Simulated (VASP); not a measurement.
# Al2Pd (P4/mmm) in VASP: further runs, part 2 of 2

VASP 6.6.1.

## 3. Single point, PBE, collinear spin

This run uses another cell than the first one, of 17.77 Å³/atom.

INCAR reads:

```
ALGO     = Normal         # electronic algorithm
EDIFF    = 1E-6           # SCF threshold, eV
ENCUT    = 500            # plane-wave cutoff, eV
GGA      = PE             # functional
GGA_COMPAT= False        
ISIF     = 2              # what is computed and relaxed
ISMEAR   = 0              # smearing method
ISPIN    = 2              # spin polarisation
LASPH    = True           # aspherical terms in the spheres
LCHARG   = False          # write CHGCAR
LMAXMIX  = 4              # l up to which the mixer works
LORBIT   = 11             # projections on sites
LREAL    = False          # projectors in reciprocal space
LWAVE    = False          # write WAVECAR
MAGMOM   = 0 0 1          # initial moments
NBANDS   = 19             # bands
NELM     = 200            # most SCF steps
PREC     = Accurate       # precision mode
SIGMA    = 0.1            # smearing width, eV
```

KPOINTS reads:

```
k-points
0
Gamma
  4 4 6
```

POSCAR reads:

```
Al2Pd
1.0
    4.3500763325      0.0000000000      0.0000000000
    0.0000000000      4.3500763325      0.0000000000
    0.0000000000      0.0000000000      2.8166574927
Al Pd
2 1
Direct
    0.5000000000      0.0000000000      0.5000000000
    0.0000000000      0.5000000000      0.5000000000
    0.0000000000      0.0000000000      0.0000000000
```

Potentials or basis: VASP PAW PBE potentials, release 64 (Al, Pd).

On the command line:

```
$ cat potpaw_PBE.64/Al/POTCAR potpaw_PBE.64/Pd/POTCAR > POTCAR
$ mpirun -np 1 vasp_std > vasp.out
```

OUTCAR:

```text
EDIFF = 1E-6
   ENCUT = 500
   GGA = PE
   ISIF = 2
   ISMEAR = 0
   ISPIN = 2
   LASPH = True
   LORBIT = 11
   LREAL = False
   NELM = 200
   PREC = Accurate

 ion  position               nearest neighbor table
   1  0.500  0.000  0.500-   3 2.59   3 2.59   3 2.59   3 2.59   2 3.08   2 3.08   2 3.08   2 3.08

   2  0.000  0.500  0.500-   3 2.59   3 2.59   3 2.59   3 2.59   1 3.08   1 3.08   1 3.08   1 3.08

   3  0.000  0.000  0.000-   1 2.59   2 2.59   1 2.59   2 2.59   2 2.59   2 2.59   1 2.59   1 2.59

  LATTYP: Found a simple tetragonal cell.
 ALAT       =     4.3500763325
 C/A-ratio  =     0.6474961075

  Lattice vectors:

 A1 = (   4.3500763325,   0.0000000000,   0.0000000000)
 A2 = (   0.0000000000,   4.3500763325,   0.0000000000)
 A3 = (   0.0000000000,   0.0000000000,   2.8166574927)

Analysis of symmetry for initial positions (statically):
=====================================================================
 Subroutine PRICEL returns:
 Original cell was already a primitive cell.

 Routine SETGRP: Setting up the symmetry group for a
 simple tetragonal supercell.

 Subroutine GETGRP returns: Found 16 space group operations
 (whereof 16 operations were pure point group operations)
 out of a pool of 16 trial point group operations.

The static configuration has the point symmetry D_4h.

Analysis of symmetry for dynamics (positions and initial velocities):
=====================================================================
 Subroutine PRICEL returns:
 Original cell was already a primitive cell.

 Routine SETGRP: Setting up the symmetry group for a
 simple tetragonal supercell.

 Subroutine GETGRP returns: Found 16 space group operations
 (whereof 16 operations were pure point group operations)
 out of a pool of 16 trial point group operations.

The dynamic configuration has the point symmetry D_4h.

Analysis of structural, dynamic, and magnetic symmetry:
[... 160 lines left out ...]

  energy without entropy =      -14.13514320  energy(sigma->0) =      -14.13697612

 E-fermi :   7.7285     XC(G=0): -10.4549

 val. band max:        7.6515615857   @ k =   0.5000   0.0000   0.5000
 cond. band min:       7.7998138579   @ k =   0.5000   0.2500   0.3333
 fundamental gap:      0.1482522721
 Fermi energy:         7.7284858620

 spin component 1

 k-point     1 :       0.0000    0.0000    0.0000
  band No.  band energies     occupation
      1      -2.1928      1.00000
      2       1.3757      1.00000
      3       2.1827      1.00000
      4       3.5818      1.00000
      5       4.4706      1.00000
      6       4.4706      1.00000
[... 504 lines left out ...]
      5       4.5428      1.00000
      6       5.5240      1.00000
[... 11 lines left out ...]
     18      21.9511      0.00000
     19      22.0519      0.00000
 Fermi energy:         7.7284858620

 spin component 2

 k-point     1 :       0.0000    0.0000    0.0000
  band No.  band energies     occupation
      1      -2.1928      1.00000
      2       1.3757      1.00000
      3       2.1828      1.00000
      4       3.5817      1.00000
      5       4.4705      1.00000
      6       4.4705      1.00000
[... 505 lines left out ...]
      6       5.5240      1.00000
[... 11 lines left out ...]
     18      21.9511      0.00000
     19      21.9520      0.00000

------------------------ aborting loop because EDIFF is reached ----------------------------------------

  FORCE on cell =-STRESS in cart. coord.  units (eV):
  Direction    XX          YY          ZZ          XY          YZ          ZX
  --------------------------------------------------------------------------------------
  -------------------------------------------------------------------------------------
  Total       -0.0045727     -0.0045727     -0.0107670      0.0000000     -0.0000000      0.0000000
  in kB       -0.1374520     -0.1374520     -0.3236501      0.0000000     -0.0000000      0.0000000
  external PRESSURE =      -0.1995180 kB  Pullay stress =       0.0000000 kB

 VOLUME and BASIS-vectors are now :
 -----------------------------------------------------------------------------
  energy-cutoff  :      500.00
  volume of cell :       53.30
      direct lattice vectors                 reciprocal lattice vectors
     4.350076332  0.000000000  0.000000000     0.229881024  0.000000000  0.000000000
     0.000000000  4.350076332  0.000000000     0.000000000  0.229881024  0.000000000
     0.000000000  0.000000000  2.816657493     0.000000000  0.000000000  0.355030742

 POSITION                                       TOTAL-FORCE (eV/Angst)
 -----------------------------------------------------------------------------------
      2.17504      0.00000      1.40833         0.000000      0.000000      0.000000
      0.00000      2.17504      1.40833         0.000000      0.000000      0.000000
      0.00000      0.00000      0.00000         0.000000      0.000000      0.000000
 -----------------------------------------------------------------------------------
    total drift:                               -0.000000     -0.000000      0.000000

  FREE ENERGIE OF THE ION-ELECTRON SYSTEM (eV)
  ---------------------------------------------------
  free  energy   TOTEN  =       -14.1388090291 eV

  energy  without entropy=      -14.1351432027  energy(sigma->0) =      -14.13697612

 total charge

# of ion       s       p       d       tot
------------------------------------------
    1        0.403   0.347   0.000   0.750
    2        0.403   0.347   0.000   0.750
    3        0.540   0.707   8.579   9.826
--------------------------------------------------
tot          1.346   1.401   8.579  11.325

 magnetization (x)

# of ion       s       p       d       tot
------------------------------------------
    1       -0.000  -0.000   0.000  -0.000
    2       -0.000  -0.000   0.000  -0.000
    3       -0.000   0.000  -0.000  -0.000
--------------------------------------------------
tot         -0.000  -0.000  -0.000  -0.000
```

OSZICAR:

```text
N       E                     dE             d eps       ncg     rms          rms(c)
DAV:   1     0.533796943239E+02    0.53380E+02   -0.59983E+03  1824   0.667E+02
DAV:   2    -0.127004622952E+02   -0.66080E+02   -0.56715E+02  2132   0.146E+02
DAV:   3    -0.145481191225E+02   -0.18477E+01   -0.18318E+01  2282   0.238E+01
DAV:   4    -0.145686559345E+02   -0.20537E-01   -0.20533E-01  2152   0.275E+00
DAV:   5    -0.145691665358E+02   -0.51060E-03   -0.51059E-03  2208   0.436E-01    0.904E+00
DAV:   6    -0.143055006264E+02    0.26367E+00   -0.12619E+00  2031   0.103E+01    0.356E+00
DAV:   7    -0.141831539853E+02    0.12235E+00   -0.22820E-01  1959   0.471E+00    0.224E+00
DAV:   8    -0.141391167648E+02    0.44037E-01   -0.58947E-02  2086   0.192E+00    0.380E-01
DAV:   9    -0.141389555467E+02    0.16122E-03   -0.40655E-03  2063   0.356E-01    0.192E-01
DAV:  10    -0.141388544452E+02    0.10110E-03   -0.18929E-04  2105   0.854E-02    0.114E-01
DAV:  11    -0.141388106213E+02    0.43824E-04   -0.76794E-05  2040   0.462E-02    0.312E-02
DAV:  12    -0.141388093994E+02    0.12219E-05   -0.83101E-06  2064   0.145E-02    0.138E-02
DAV:  13    -0.141388090291E+02    0.37032E-06   -0.69158E-07  1626   0.478E-03
   1 F= -.14138809E+02 E0= -.14136976E+02  d E =-.366583E-02  mag=     0.0001
```

stdout:

```text
POSCAR found type information on POSCAR AlPd
 POSCAR found :  2 types and       3 ions
 scaLAPACK will be used
 LDA part: xc-table for (Slater+PW92), standard interpolation
 POSCAR, INCAR and KPOINTS ok, starting setup
 FFT: planning ... GRIDC
 FFT: planning ... GRID_SOFT
 FFT: planning ... GRID
 WAVECAR not read
 entering main loop
```

It took 38 s on 1 thread of Intel Xeon 8481C, shared host; peak memory 0.19 GiB.

Results:

- Free energy: -14.1388 eV
- Pressure: 0.0 GPa
- Band gap on the k mesh: zero (filled and empty bands overlap)
- Net moment: 0.00 μB per cell
- Valence electrons inside the program's atomic spheres: Al 0.75; Pd 9.83

Caveat: the k points lie up to 0.37 Å⁻¹ apart, too coarse for converged energies and pressures of a metal.

The gap in the log of VASP goes by the Fermi energy; the results here count the filled bands.